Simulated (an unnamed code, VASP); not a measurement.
# Cross-check of Al2O3 (Corundum) between VASP and the unnamed code, part 2 of 2

Wanted: the spread between two codes on one cell, functional and k mesh.  The cell comes out of the VASP series on this material, whose earlier steps may have relaxed, scaled or displaced it; both programs get it as it stands.

VASP 6.6.1 and the unnamed code.

So far: Starting point; VASP: relaxation of cell and atoms, LDA; the unnamed code: relaxation of cell and atoms, LDA.

**4. Side by side**

Known differences besides the PAW data sets themselves: the two LDA forms differ slightly; both relaxations stop at a tolerance, which leaves soft axes loose, and VASP keeps its plane-wave basis; the cutoff is 420 eV in the unnamed code and 520 eV in VASP; the unnamed code makes its cores anew for this functional, VASP keeps those of its LDA data sets; the unnamed code adds a Pulay correction to the stress that steers its cell, VASP none. Total energies have different zeros and are not compared.

Compared:

```csv
quantity,unnamed code,VASP,difference
volume (Å³),83.24,83.51,-0.33 %
"edge a after relaxation, in the typed setting (Å)",5.091,5.096,-0.10 %
```

The walks stopped with -0.03 GPa left in the unnamed code and -0.01 GPa in VASP; each walk ends within a tolerance, so the volume difference is uncertain by about these residues over the bulk modulus, most in soft cells.

**5. The unnamed code: zone-centre phonons, LDA**

Second derivatives magnify differences that forces hide, and they need a tight electronic threshold. The cell compared in this pair holds 84.97 Å³, against 83.51 Å³ for the pair before.

Input file input.yaml:

```yaml
crystal:
  lattice:
    - [2.379485347, 1.3737965056, 4.3321625829]
    - [-2.379485347, 1.3737965056, 4.3321625829]
    - [0.0, -2.7475930112, 4.3321625829]
  atoms:
    - { symbol: Al, position: [0.1480313139, 0.1480313139, 0.1480313139] }
    - { symbol: Al, position: [0.3519686861, 0.3519686861, 0.3519686861] }
    - { symbol: Al, position: [0.8519686861, 0.8519686861, 0.8519686861] }
    - { symbol: Al, position: [0.6480313139, 0.6480313139, 0.6480313139] }
    - { symbol: O, position: [0.9443987837, 0.25, 0.5556012163] }
    - { symbol: O, position: [0.5556012163, 0.9443987837, 0.25] }
    - { symbol: O, position: [0.25, 0.5556012163, 0.9443987837] }
    - { symbol: O, position: [0.0556012163, 0.75, 0.4443987837] }
    - { symbol: O, position: [0.4443987837, 0.0556012163, 0.75] }
    - { symbol: O, position: [0.75, 0.4443987837, 0.0556012163] }
hamiltonian:
  xc: lda
  pseudopotentials: { kind: paw }
kpoints:
  mp_grid: { grid: [6, 6, 6] }
scf:
  occupations: { method: gaussian, width: 0.03 }
phonons:
  method: dfpt
  qpoints: [[0, 0, 0]]
```

The run is started by

```bash
> dft run input.yaml --threads 4 --pin off --max-ram 9216MiB --backend cpu --events-out ev --progress --plain --runs-dir out
```

Numbers of over 12 decimals in the logs are rounded to 6 here.

Log:

```text
[...]
Crystal: 10 atoms, lattice volume = 84.969 Å³
Basis set: ecut = 420 eV, 1653 PW (Γ), exchange–correlation on 72×72×72 points (8 copies of the dense FFT grid, shifted against one another)
Bands: 34, of which v1, the nominal top of the filled ones, is band 24 counted from 1 (23 counted from 0)
Symmetry: 12 space group operations
k-points: 112 of 216 (irreducible under 1 space group operation, time reversal used)
[...]
--- Phonons (arbitrary-q DFPT): 1 explicit q-point ---
  q = [0, 0, 0] (of the zone-centre solve; hermiticity 1.80e-7, symmetrization 6.11e-8): -0.00 0.00 0.00 297.82 366.46 366.46 374.97 374.97 387.07 407.09 419.54 419.54 425.67 425.67 435.12 435.12 514.40 550.84 550.84 560.49 560.49 560.85 589.59 611.18 611.18 622.70 674.73 724.00 724.00 728.40
  sum rule: each row above includes the acoustic sum rule's correction from the zone centre's row sums; it moved no ω² by more than (0.60 cm⁻¹)²
[key lines of the parts left out:]
SCF converged after 8 iterations
Free energy (F): -5399.828601 eV
Fermi energy:    10.473546 eV
```

Run time: 22 s. Hardware: 4 threads of Intel Xeon 6975P-C (Granite Rapids), shared host; peak memory 1.2 GiB.

**6. VASP: zone-centre phonons, LDA**

The same cell, functional (in two slightly different forms), mesh and smearing now go to VASP, with its own data sets and cutoff.

Input file INCAR:

```
SYSTEM = Al2O3
PREC = Accurate
ENCUT = 520
EDIFF = 1E-08
NELM = 100
ISMEAR = 0
SIGMA = 0.03
LREAL = .FALSE.
ALGO = Normal
GGA = CA
NBANDS = 34
LORBIT = 11
LWAVE = .FALSE.
LCHARG = .FALSE.
KPAR = 16
IBRION = 6
NFREE = 2
POTIM = 0.015
NSW = 1
ISIF = 2
```

Input file POSCAR:

```
Al2O3
1.0
    2.3794853470      1.3737965056      4.3321625829
   -2.3794853470      1.3737965056      4.3321625829
    0.0000000000     -2.7475930112      4.3321625829
Al O
4 6
Direct
    0.1480313139      0.1480313139      0.1480313139
    0.3519686861      0.3519686861      0.3519686861
    0.8519686861      0.8519686861      0.8519686861
    0.6480313139      0.6480313139      0.6480313139
    0.9443987837      0.2500000000      0.5556012163
    0.5556012163      0.9443987837      0.2500000000
    0.2500000000      0.5556012163      0.9443987837
    0.0556012163      0.7500000000      0.4443987837
    0.4443987837      0.0556012163      0.7500000000
    0.7500000000      0.4443987837      0.0556012163
```

Input file KPOINTS:

```
Automatic mesh
0
Gamma
6 6 6
0 0 0
```

The projector-augmented-wave data sets are Al and O (LDA family, release 64).

The run is started by

```bash
> mpirun -np 16 vasp_std
```

Log:

```text
[banner, memory and clock lines left out]
running   16 mpi-ranks, on    1 nodes
[...]
[... a notice as in an earlier step ...]

 LDA part: xc-table for (Slater(with rela. corr.)+CA(PZ))
 , standard interpolation
 POSCAR, INCAR and KPOINTS ok, starting setup
[...]
entering main loop
       N       E                     dE             d eps       ncg     rms          rms(c)
DAV:   1     0.216032902514E+03    0.21603E+03   -0.25629E+04  2176   0.135E+03
DAV:   2    -0.793087764657E+02   -0.29534E+03   -0.28644E+03  2768   0.290E+02
DAV:   3    -0.913922191204E+02   -0.12083E+02   -0.12045E+02  2798   0.602E+01
DAV:   4    -0.914790439647E+02   -0.86825E-01   -0.86769E-01  2712   0.593E+00
[...]
DAV:  12    -0.830868547362E+02   -0.18830E-06   -0.43953E-06  2706   0.140E-02    0.646E-03
DAV:  13    -0.830868544137E+02    0.32244E-06   -0.12398E-06  2672   0.649E-03    0.156E-03
DAV:  14    -0.830868544116E+02    0.20941E-08   -0.55583E-08  2598   0.140E-03
   1 F= -.83086854E+02 E0= -.83086854E+02  d E =-.339816E-12
[... from here on, the cycles between the ionic steps are left out ...]
   2 F= -.83084673E+02 E0= -.83084673E+02  d E =-.174398E-11
   3 F= -.83084643E+02 E0= -.83084643E+02  d E =-.223487E-11
   4 F= -.83084760E+02 E0= -.83084760E+02  d E =-.670129E-13
   5 F= -.83084837E+02 E0= -.83084837E+02  d E =-.269681E-11
   6 F= -.83084839E+02 E0= -.83084839E+02  d E =-.109497E-14
   7 F= -.83084803E+02 E0= -.83084803E+02  d E =-.450186E-26
   8 F= -.83085134E+02 E0= -.83085134E+02  d E =-.826736E-12
   9 F= -.83085134E+02 E0= -.83085134E+02  d E =-.825393E-12
 Finite differences progress:
  Degree of freedom:   4/  4
  Displacement:        2/  2
  Total:               8/  8
```

From OUTCAR (step 6):

```text
  FREE ENERGIE OF THE ION-ELECTRON SYSTEM (eV)
  ---------------------------------------------------
  free  energy   TOTEN  =       -83.0851337365 eV

  energy  without entropy=      -83.0851337365  energy(sigma->0) =      -83.08513374

[... 1 part as in an earlier step ...]

[... 1 further part left out ...]
[key lines of the parts left out:]
E-fermi :   5.9435
```

**7. Side by side**

What differs besides the data sets and the points named for the pairs above, as far as they apply: VASP uses finite displacements, the unnamed code perturbation theory. Total energies have different zeros and are not compared.

The two programs side by side:

```csv
quantity,unnamed code,VASP,difference
mode 4 (cm⁻¹),297.8,303.0,-1.71 %
mode 5 to 6 (cm⁻¹),366.5,368.4,-0.52 %
mode 7 to 8 (cm⁻¹),375.0,378.8,-1.02 %
mode 9 (cm⁻¹),387.1,390.1,-0.79 %
mode 10 (cm⁻¹),407.1,411.1,-0.96 %
mode 11 to 12 (cm⁻¹),419.5,424.9,-1.25 %
mode 13 to 14 (cm⁻¹),425.7,430.6,-1.14 %
mode 15 to 16 (cm⁻¹),435.1,438.7,-0.81 %
mode 17 (cm⁻¹),514.4,517.1,-0.53 %
mode 18 to 19 (cm⁻¹),550.8,560.1,-1.66 %
mode 20 to 21 (cm⁻¹),560.5,564.6,-0.72 %
mode 22 (cm⁻¹),560.9,570.7,-1.72 %
mode 23 (cm⁻¹),589.6,591.2,-0.28 %
mode 24 to 25 (cm⁻¹),611.2,618.1,-1.12 %
mode 26 (cm⁻¹),622.7,629.4,-1.07 %
mode 27 (cm⁻¹),674.7,677.9,-0.47 %
mode 28 to 29 (cm⁻¹),724.0,733.1,-1.24 %
mode 30 (cm⁻¹),728.4,733.7,-0.73 %
```

**8. Outcome**

```json
{
 "difference in volume (relaxation of cell and atoms, LDA)": "-0.33 %",
 "difference in mode 22 (zone-centre phonons, LDA)": "-1.7 %"
}
```

The difference in mode 22 is -1.7 % (zone-centre phonons, LDA), within the 3 % picked in this series as the mark of a large difference. Differences of this kind measure data sets and numerical settings, not the functional's error against experiment.

[Lines on the potential files, build, host, timing and source positions are cut from VASP's logs without a mark.]

[Logs are printed without paths, hosts, clocks, repeated set-up lines and the standing remarks that a program may print on its own settings, such as how far it seeks lower states.]

[Hosts, paths, dates, database ids (printed as entryN), source tags and the programs' standing remarks are cut or masked in the printed files.]
